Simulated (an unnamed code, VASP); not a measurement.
# Ge (Germanium): VASP beside the unnamed code, part 4 of 4

Wanted: the spread between two codes on one cell, functional and k mesh. Of the first pair: The structure shown is the start of the unnamed-code relaxation below; VASP solves that cell, so the two are compared at the walk's first step.

VASP 6.6.1 and the unnamed code.

So far. Step 3 (VASP: single point, r2SCAN, start cell, pair 1): The run ends at a pressure of -2.05 GPa, with forces up to 0.070 eV/Å.

## 6. VASP: single point, r2SCAN, cell relaxed in part, pair 2

Level of this step: r2SCAN; plane waves and PAW (Ge_d) (VASP).

The same cell, functional, mesh and smearing now go to VASP, with its own data sets.

The input, INCAR:

```
SYSTEM = Ge
PREC = Accurate
ENCUT = 550
EDIFF = 1E-06
NELM = 120
ISMEAR = 0
SIGMA = 0.02
LREAL = .FALSE.
ALGO = Normal
METAGGA = R2SCAN
LASPH = .TRUE.
NBANDS = 20
LORBIT = 11
LWAVE = .FALSE.
LCHARG = .FALSE.
ISIF = 2
ISYM = 2
GGA_COMPAT = .FALSE.
EFERMI = MIDGAP
LMIXTAU = .TRUE.
KPAR = 2
```

The input, POSCAR:

```
Ge
1.0
    0.0572767814      2.8931207929      2.7975166704
    2.8931207929      0.0572767814      2.7975166704
    2.9503975741      2.9503975741      0.0000000000
Ge
2
Direct
    0.5023535950      0.5023535950      0.4975980636
    0.7476464050      0.7476464050      0.7524019364
```

The input, KPOINTS:

```
Points of the shifted mesh
1728
Reciprocal
 0.0416666667  0.0416666667  0.0416666667 1
 0.0416666667  0.0416666667  0.1250000000 1
 0.0416666667  0.0416666667  0.2083333333 1
 0.0416666667  0.0416666667  0.2916666667 1
 0.0416666667  0.0416666667  0.3750000000 1
 0.0416666667  0.0416666667  0.4583333333 1
 0.0416666667  0.0416666667  0.5416666667 1
 0.0416666667  0.0416666667  0.6250000000 1
 0.0416666667  0.0416666667  0.7083333333 1
 0.0416666667  0.0416666667  0.7916666667 1
 0.0416666667  0.0416666667  0.8750000000 1
 0.0416666667  0.0416666667  0.9583333333 1
 0.0416666667  0.1250000000  0.0416666667 1
 0.0416666667  0.1250000000  0.1250000000 1
 0.0416666667  0.1250000000  0.2083333333 1
 0.0416666667  0.1250000000  0.2916666667 1
 0.0416666667  0.1250000000  0.3750000000 1
 0.0416666667  0.1250000000  0.4583333333 1
 0.0416666667  0.1250000000  0.5416666667 1
 0.0416666667  0.1250000000  0.6250000000 1
 0.0416666667  0.1250000000  0.7083333333 1
 0.0416666667  0.1250000000  0.7916666667 1
 0.0416666667  0.1250000000  0.8750000000 1
 0.0416666667  0.1250000000  0.9583333333 1
 0.0416666667  0.2083333333  0.0416666667 1
 0.0416666667  0.2083333333  0.1250000000 1
 0.0416666667  0.2083333333  0.2083333333 1
 0.0416666667  0.2083333333  0.2916666667 1
 0.0416666667  0.2083333333  0.3750000000 1
 0.0416666667  0.2083333333  0.4583333333 1
 0.0416666667  0.2083333333  0.5416666667 1
 0.0416666667  0.2083333333  0.6250000000 1
 0.0416666667  0.2083333333  0.7083333333 1
 0.0416666667  0.2083333333  0.7916666667 1
 0.0416666667  0.2083333333  0.8750000000 1
 0.0416666667  0.2083333333  0.9583333333 1
 0.0416666667  0.2916666667  0.0416666667 1
 0.0416666667  0.2916666667  0.1250000000 1
 0.0416666667  0.2916666667  0.2083333333 1
 0.0416666667  0.2916666667  0.2916666667 1
 0.0416666667  0.2916666667  0.3750000000 1
 0.0416666667  0.2916666667  0.4583333333 1
 0.0416666667  0.2916666667  0.5416666667 1
 0.0416666667  0.2916666667  0.6250000000 1
 0.0416666667  0.2916666667  0.7083333333 1
 0.0416666667  0.2916666667  0.7916666667 1
 0.0416666667  0.2916666667  0.8750000000 1
 0.0416666667  0.2916666667  0.9583333333 1
 0.0416666667  0.3750000000  0.0416666667 1
 0.0416666667  0.3750000000  0.1250000000 1
 0.0416666667  0.3750000000  0.2083333333 1
 0.0416666667  0.3750000000  0.2916666667 1
 0.0416666667  0.3750000000  0.3750000000 1
 0.0416666667  0.3750000000  0.4583333333 1
 0.0416666667  0.3750000000  0.5416666667 1
 0.0416666667  0.3750000000  0.6250000000 1
 0.0416666667  0.3750000000  0.7083333333 1
 0.0416666667  0.3750000000  0.7916666667 1
 0.0416666667  0.3750000000  0.8750000000 1
 0.0416666667  0.3750000000  0.9583333333 1
 0.0416666667  0.4583333333  0.0416666667 1
 0.0416666667  0.4583333333  0.1250000000 1
 0.0416666667  0.4583333333  0.2083333333 1
 0.0416666667  0.4583333333  0.2916666667 1
 0.0416666667  0.4583333333  0.3750000000 1
 0.0416666667  0.4583333333  0.4583333333 1
 0.0416666667  0.4583333333  0.5416666667 1
 0.0416666667  0.4583333333  0.6250000000 1
 0.0416666667  0.4583333333  0.7083333333 1
 0.0416666667  0.4583333333  0.7916666667 1
 0.0416666667  0.4583333333  0.8750000000 1
 0.0416666667  0.4583333333  0.9583333333 1
 0.0416666667  0.5416666667  0.0416666667 1
 0.0416666667  0.5416666667  0.1250000000 1
 0.0416666667  0.5416666667  0.2083333333 1
 0.0416666667  0.5416666667  0.2916666667 1
 0.0416666667  0.5416666667  0.3750000000 1
 0.0416666667  0.5416666667  0.4583333333 1
 0.0416666667  0.5416666667  0.5416666667 1
 0.0416666667  0.5416666667  0.6250000000 1
 0.0416666667  0.5416666667  0.7083333333 1
 0.0416666667  0.5416666667  0.7916666667 1
 0.0416666667  0.5416666667  0.8750000000 1
 0.0416666667  0.5416666667  0.9583333333 1
 0.0416666667  0.6250000000  0.0416666667 1
 0.0416666667  0.6250000000  0.1250000000 1
 0.0416666667  0.6250000000  0.2083333333 1
 0.0416666667  0.6250000000  0.2916666667 1
 0.0416666667  0.6250000000  0.3750000000 1
 0.0416666667  0.6250000000  0.4583333333 1
 0.0416666667  0.6250000000  0.5416666667 1
 0.0416666667  0.6250000000  0.6250000000 1
 0.0416666667  0.6250000000  0.7083333333 1
 0.0416666667  0.6250000000  0.7916666667 1
 0.0416666667  0.6250000000  0.8750000000 1
 0.0416666667  0.6250000000  0.9583333333 1
 0.0416666667  0.7083333333  0.0416666667 1
 0.0416666667  0.7083333333  0.1250000000 1
 0.0416666667  0.7083333333  0.2083333333 1
 0.0416666667  0.7083333333  0.2916666667 1
 0.0416666667  0.7083333333  0.3750000000 1
 0.0416666667  0.7083333333  0.4583333333 1
 0.0416666667  0.7083333333  0.5416666667 1
 0.0416666667  0.7083333333  0.6250000000 1
 0.0416666667  0.7083333333  0.7083333333 1
 0.0416666667  0.7083333333  0.7916666667 1
 0.0416666667  0.7083333333  0.8750000000 1
 0.0416666667  0.7083333333  0.9583333333 1
 0.0416666667  0.7916666667  0.0416666667 1
 0.0416666667  0.7916666667  0.1250000000 1
 0.0416666667  0.7916666667  0.2083333333 1
 0.0416666667  0.7916666667  0.2916666667 1
[... 1390 lines left out ...]
 0.8750000000  0.4583333333  0.1250000000 1
 0.8750000000  0.4583333333  0.2083333333 1
 0.8750000000  0.4583333333  0.2916666667 1
 0.8750000000  0.4583333333  0.3750000000 1
 0.8750000000  0.4583333333  0.4583333333 1
 0.8750000000  0.4583333333  0.5416666667 1
 0.8750000000  0.4583333333  0.6250000000 1
 0.8750000000  0.4583333333  0.7083333333 1
 0.8750000000  0.4583333333  0.7916666667 1
 0.8750000000  0.4583333333  0.8750000000 1
 0.8750000000  0.4583333333  0.9583333333 1
 0.8750000000  0.5416666667  0.0416666667 1
 0.8750000000  0.5416666667  0.1250000000 1
 0.8750000000  0.5416666667  0.2083333333 1
 0.8750000000  0.5416666667  0.2916666667 1
 0.8750000000  0.5416666667  0.3750000000 1
 0.8750000000  0.5416666667  0.4583333333 1
 0.8750000000  0.5416666667  0.5416666667 1
 0.8750000000  0.5416666667  0.6250000000 1
 0.8750000000  0.5416666667  0.7083333333 1
 0.8750000000  0.5416666667  0.7916666667 1
 0.8750000000  0.5416666667  0.8750000000 1
 0.8750000000  0.5416666667  0.9583333333 1
 0.8750000000  0.6250000000  0.0416666667 1
 0.8750000000  0.6250000000  0.1250000000 1
 0.8750000000  0.6250000000  0.2083333333 1
 0.8750000000  0.6250000000  0.2916666667 1
 0.8750000000  0.6250000000  0.3750000000 1
 0.8750000000  0.6250000000  0.4583333333 1
 0.8750000000  0.6250000000  0.5416666667 1
 0.8750000000  0.6250000000  0.6250000000 1
 0.8750000000  0.6250000000  0.7083333333 1
 0.8750000000  0.6250000000  0.7916666667 1
 0.8750000000  0.6250000000  0.8750000000 1
 0.8750000000  0.6250000000  0.9583333333 1
 0.8750000000  0.7083333333  0.0416666667 1
 0.8750000000  0.7083333333  0.1250000000 1
 0.8750000000  0.7083333333  0.2083333333 1
 0.8750000000  0.7083333333  0.2916666667 1
 0.8750000000  0.7083333333  0.3750000000 1
 0.8750000000  0.7083333333  0.4583333333 1
 0.8750000000  0.7083333333  0.5416666667 1
 0.8750000000  0.7083333333  0.6250000000 1
 0.8750000000  0.7083333333  0.7083333333 1
 0.8750000000  0.7083333333  0.7916666667 1
 0.8750000000  0.7083333333  0.8750000000 1
 0.8750000000  0.7083333333  0.9583333333 1
 0.8750000000  0.7916666667  0.0416666667 1
 0.8750000000  0.7916666667  0.1250000000 1
 0.8750000000  0.7916666667  0.2083333333 1
 0.8750000000  0.7916666667  0.2916666667 1
 0.8750000000  0.7916666667  0.3750000000 1
 0.8750000000  0.7916666667  0.4583333333 1
 0.8750000000  0.7916666667  0.5416666667 1
 0.8750000000  0.7916666667  0.6250000000 1
 0.8750000000  0.7916666667  0.7083333333 1
 0.8750000000  0.7916666667  0.7916666667 1
 0.8750000000  0.7916666667  0.8750000000 1
 0.8750000000  0.7916666667  0.9583333333 1
 0.8750000000  0.8750000000  0.0416666667 1
 0.8750000000  0.8750000000  0.1250000000 1
 0.8750000000  0.8750000000  0.2083333333 1
 0.8750000000  0.8750000000  0.2916666667 1
 0.8750000000  0.8750000000  0.3750000000 1
 0.8750000000  0.8750000000  0.4583333333 1
 0.8750000000  0.8750000000  0.5416666667 1
 0.8750000000  0.8750000000  0.6250000000 1
 0.8750000000  0.8750000000  0.7083333333 1
 0.8750000000  0.8750000000  0.7916666667 1
 0.8750000000  0.8750000000  0.8750000000 1
 0.8750000000  0.8750000000  0.9583333333 1
 0.8750000000  0.9583333333  0.0416666667 1
 0.8750000000  0.9583333333  0.1250000000 1
 0.8750000000  0.9583333333  0.2083333333 1
 0.8750000000  0.9583333333  0.2916666667 1
 0.8750000000  0.9583333333  0.3750000000 1
 0.8750000000  0.9583333333  0.4583333333 1
 0.8750000000  0.9583333333  0.5416666667 1
 0.8750000000  0.9583333333  0.6250000000 1
 0.8750000000  0.9583333333  0.7083333333 1
 0.8750000000  0.9583333333  0.7916666667 1
 0.8750000000  0.9583333333  0.8750000000 1
 0.8750000000  0.9583333333  0.9583333333 1
 0.9583333333  0.0416666667  0.0416666667 1
 0.9583333333  0.0416666667  0.1250000000 1
 0.9583333333  0.0416666667  0.2083333333 1
 0.9583333333  0.0416666667  0.2916666667 1
 0.9583333333  0.0416666667  0.3750000000 1
 0.9583333333  0.0416666667  0.4583333333 1
 0.9583333333  0.0416666667  0.5416666667 1
 0.9583333333  0.0416666667  0.6250000000 1
 0.9583333333  0.0416666667  0.7083333333 1
 0.9583333333  0.0416666667  0.7916666667 1
 0.9583333333  0.0416666667  0.8750000000 1
 0.9583333333  0.0416666667  0.9583333333 1
 0.9583333333  0.1250000000  0.0416666667 1
 0.9583333333  0.1250000000  0.1250000000 1
 0.9583333333  0.1250000000  0.2083333333 1
 0.9583333333  0.1250000000  0.2916666667 1
 0.9583333333  0.1250000000  0.3750000000 1
 0.9583333333  0.1250000000  0.4583333333 1
 0.9583333333  0.1250000000  0.5416666667 1
 0.9583333333  0.1250000000  0.6250000000 1
 0.9583333333  0.1250000000  0.7083333333 1
 0.9583333333  0.1250000000  0.7916666667 1
 0.9583333333  0.1250000000  0.8750000000 1
 0.9583333333  0.1250000000  0.9583333333 1
 0.9583333333  0.2083333333  0.0416666667 1
 0.9583333333  0.2083333333  0.1250000000 1
 0.9583333333  0.2083333333  0.2083333333 1
 0.9583333333  0.2083333333  0.2916666667 1
 0.9583333333  0.2083333333  0.3750000000 1
 0.9583333333  0.2083333333  0.4583333333 1
 0.9583333333  0.2083333333  0.5416666667 1
 0.9583333333  0.2083333333  0.6250000000 1
 0.9583333333  0.2083333333  0.7083333333 1
 0.9583333333  0.2083333333  0.7916666667 1
 0.9583333333  0.2083333333  0.8750000000 1
 0.9583333333  0.2083333333  0.9583333333 1
 0.9583333333  0.2916666667  0.0416666667 1
 0.9583333333  0.2916666667  0.1250000000 1
 0.9583333333  0.2916666667  0.2083333333 1
 0.9583333333  0.2916666667  0.2916666667 1
 0.9583333333  0.2916666667  0.3750000000 1
 0.9583333333  0.2916666667  0.4583333333 1
 0.9583333333  0.2916666667  0.5416666667 1
 0.9583333333  0.2916666667  0.6250000000 1
 0.9583333333  0.2916666667  0.7083333333 1
 0.9583333333  0.2916666667  0.7916666667 1
 0.9583333333  0.2916666667  0.8750000000 1
 0.9583333333  0.2916666667  0.9583333333 1
 0.9583333333  0.3750000000  0.0416666667 1
 0.9583333333  0.3750000000  0.1250000000 1
 0.9583333333  0.3750000000  0.2083333333 1
 0.9583333333  0.3750000000  0.2916666667 1
 0.9583333333  0.3750000000  0.3750000000 1
 0.9583333333  0.3750000000  0.4583333333 1
 0.9583333333  0.3750000000  0.5416666667 1
 0.9583333333  0.3750000000  0.6250000000 1
 0.9583333333  0.3750000000  0.7083333333 1
 0.9583333333  0.3750000000  0.7916666667 1
 0.9583333333  0.3750000000  0.8750000000 1
 0.9583333333  0.3750000000  0.9583333333 1
 0.9583333333  0.4583333333  0.0416666667 1
 0.9583333333  0.4583333333  0.1250000000 1
 0.9583333333  0.4583333333  0.2083333333 1
 0.9583333333  0.4583333333  0.2916666667 1
 0.9583333333  0.4583333333  0.3750000000 1
 0.9583333333  0.4583333333  0.4583333333 1
 0.9583333333  0.4583333333  0.5416666667 1
 0.9583333333  0.4583333333  0.6250000000 1
 0.9583333333  0.4583333333  0.7083333333 1
 0.9583333333  0.4583333333  0.7916666667 1
 0.9583333333  0.4583333333  0.8750000000 1
 0.9583333333  0.4583333333  0.9583333333 1
 0.9583333333  0.5416666667  0.0416666667 1
 0.9583333333  0.5416666667  0.1250000000 1
 0.9583333333  0.5416666667  0.2083333333 1
 0.9583333333  0.5416666667  0.2916666667 1
 0.9583333333  0.5416666667  0.3750000000 1
 0.9583333333  0.5416666667  0.4583333333 1
 0.9583333333  0.5416666667  0.5416666667 1
 0.9583333333  0.5416666667  0.6250000000 1
 0.9583333333  0.5416666667  0.7083333333 1
 0.9583333333  0.5416666667  0.7916666667 1
 0.9583333333  0.5416666667  0.8750000000 1
 0.9583333333  0.5416666667  0.9583333333 1
 0.9583333333  0.6250000000  0.0416666667 1
 0.9583333333  0.6250000000  0.1250000000 1
 0.9583333333  0.6250000000  0.2083333333 1
 0.9583333333  0.6250000000  0.2916666667 1
 0.9583333333  0.6250000000  0.3750000000 1
 0.9583333333  0.6250000000  0.4583333333 1
 0.9583333333  0.6250000000  0.5416666667 1
 0.9583333333  0.6250000000  0.6250000000 1
 0.9583333333  0.6250000000  0.7083333333 1
 0.9583333333  0.6250000000  0.7916666667 1
 0.9583333333  0.6250000000  0.8750000000 1
 0.9583333333  0.6250000000  0.9583333333 1
 0.9583333333  0.7083333333  0.0416666667 1
 0.9583333333  0.7083333333  0.1250000000 1
 0.9583333333  0.7083333333  0.2083333333 1
 0.9583333333  0.7083333333  0.2916666667 1
 0.9583333333  0.7083333333  0.3750000000 1
 0.9583333333  0.7083333333  0.4583333333 1
 0.9583333333  0.7083333333  0.5416666667 1
 0.9583333333  0.7083333333  0.6250000000 1
 0.9583333333  0.7083333333  0.7083333333 1
 0.9583333333  0.7083333333  0.7916666667 1
 0.9583333333  0.7083333333  0.8750000000 1
 0.9583333333  0.7083333333  0.9583333333 1
 0.9583333333  0.7916666667  0.0416666667 1
 0.9583333333  0.7916666667  0.1250000000 1
 0.9583333333  0.7916666667  0.2083333333 1
 0.9583333333  0.7916666667  0.2916666667 1
 0.9583333333  0.7916666667  0.3750000000 1
 0.9583333333  0.7916666667  0.4583333333 1
 0.9583333333  0.7916666667  0.5416666667 1
 0.9583333333  0.7916666667  0.6250000000 1
 0.9583333333  0.7916666667  0.7083333333 1
 0.9583333333  0.7916666667  0.7916666667 1
 0.9583333333  0.7916666667  0.8750000000 1
 0.9583333333  0.7916666667  0.9583333333 1
 0.9583333333  0.8750000000  0.0416666667 1
 0.9583333333  0.8750000000  0.1250000000 1
 0.9583333333  0.8750000000  0.2083333333 1
 0.9583333333  0.8750000000  0.2916666667 1
 0.9583333333  0.8750000000  0.3750000000 1
 0.9583333333  0.8750000000  0.4583333333 1
 0.9583333333  0.8750000000  0.5416666667 1
 0.9583333333  0.8750000000  0.6250000000 1
 0.9583333333  0.8750000000  0.7083333333 1
 0.9583333333  0.8750000000  0.7916666667 1
 0.9583333333  0.8750000000  0.8750000000 1
 0.9583333333  0.8750000000  0.9583333333 1
 0.9583333333  0.9583333333  0.0416666667 1
 0.9583333333  0.9583333333  0.1250000000 1
 0.9583333333  0.9583333333  0.2083333333 1
 0.9583333333  0.9583333333  0.2916666667 1
 0.9583333333  0.9583333333  0.3750000000 1
 0.9583333333  0.9583333333  0.4583333333 1
 0.9583333333  0.9583333333  0.5416666667 1
 0.9583333333  0.9583333333  0.6250000000 1
 0.9583333333  0.9583333333  0.7083333333 1
 0.9583333333  0.9583333333  0.7916666667 1
 0.9583333333  0.9583333333  0.8750000000 1
 0.9583333333  0.9583333333  0.9583333333 1
```

PAW data sets: Ge_d (PBE family, release 64).

On the command line:

```bash
$ mpirun -np 2 vasp_std
```

Log:

```text
[banner, memory and clock lines left out]
running    2 mpi-ranks, on    1 nodes
[...]
[... a notice as in an earlier step ...]

 LDA part: xc-table for (None), standard interpolation
 POSCAR, INCAR and KPOINTS ok, starting setup
[...]
entering main loop
       N       E                     dE             d eps       ncg     rms          rms(c)
DAV:   1     0.173718511301E+03    0.17372E+03   -0.15798E+04 74044   0.402E+03
DAV:   2    -0.260686129398E+01   -0.17633E+03   -0.17159E+03 69232   0.630E+02
DAV:   3    -0.294938013296E+02   -0.26887E+02   -0.26681E+02 77880   0.153E+02
DAV:   4    -0.304043506788E+02   -0.91055E+00   -0.90984E+00 78340   0.330E+01
[...]
DAV:  18    -0.277187179317E+02   -0.54101E-05   -0.78354E-07 56000   0.891E-03    0.764E-04
DAV:  19    -0.277187192179E+02   -0.12863E-05   -0.26941E-07 46252   0.526E-03    0.345E-04
DAV:  20    -0.277187191388E+02    0.79186E-07   -0.41918E-08 35852   0.236E-03
   1 F= -.27718719E+02 E0= -.27718719E+02  d E =-.642864E-32
```

Hardware: 2 MPI ranks of Intel Xeon Platinum 8375C at 2.90GHz (Ice Lake), shared host.

Parts of OUTCAR (step 6):

```text
  Total       -0.6761142     -0.6761142      0.0325273     -0.7109263     -0.0018036     -0.0018035
  in kB      -23.1400918    -23.1400918      1.1132500    -24.3315400     -0.0617281     -0.0617251
  external PRESSURE =     -15.0556445 kB  Pullay stress =       0.0000000 kB

 POSITION                                       TOTAL-FORCE (eV/Angst)
 -----------------------------------------------------------------------------------
      2.95025      2.95025      2.81069        -0.000054     -0.000054      0.008244
      4.42574      4.42574      4.18311         0.000054      0.000054     -0.008244
 -----------------------------------------------------------------------------------
    total drift:                                0.000000      0.000000     -0.000000

  FREE ENERGIE OF THE ION-ELECTRON SYSTEM (eV)
  ---------------------------------------------------
  free  energy   TOTEN  =       -27.7187191388 eV

  energy  without entropy=      -27.7187191388  energy(sigma->0) =      -27.71871914

[... 1 part as in an earlier step ...]

[... 2 further parts left out ...]
[key lines of the parts left out:]
E-fermi :   4.6488
```

The run ends at a pressure of -1.51 GPa, with forces up to 0.0082 eV/Å.

## 7. Side by side

What differs besides the data sets and the points named for the pairs above, as far as they apply: the cutoff is 500 eV in the unnamed code and 550 eV in VASP; the unnamed code's pressure holds a Pulay correction, VASP's none. Total energies have different zeros and are not compared.

Both answers:

| quantity | unnamed code | VASP | difference |
| --- | --- | --- | --- |
| pressure (GPa) | -1.63 | -1.51 | -0.12 |
| gap on the k mesh (eV) | 0.339 | 0.320 | +0.019 |

The largest component of a force difference here is 8 meV/Å. A gap on the mesh is an upper bound, since the band edges may lie between its points.

## 8. What came out

```
r.m.s. force difference (single point, r2SCAN, start cell, pair 1)                   : 3.1 meV/Å
difference in gap on the k mesh (single point, r2SCAN, cell relaxed in part, pair 2) : 0.019 eV
```

The r.m.s. force difference is 3.1 meV/Å (single point, r2SCAN, start cell, pair 1), within the 12 meV/Å picked in this series as the mark of a large difference. How closely two codes agree says nothing of how well the functional describes the real material.

[Lines on the potential files, build, host, timing and source positions are cut from VASP's logs without a mark.]

[Logs are printed without paths, hosts, clocks, repeated set-up lines and the standing remarks that a program may print on its own settings, such as how far it seeks lower states.]

[Hosts, paths, dates, database ids (printed as entryN), source tags and the programs' standing remarks are cut or masked in the printed files.]

[VASP runs that did not converge can be left out without a line of their own.]
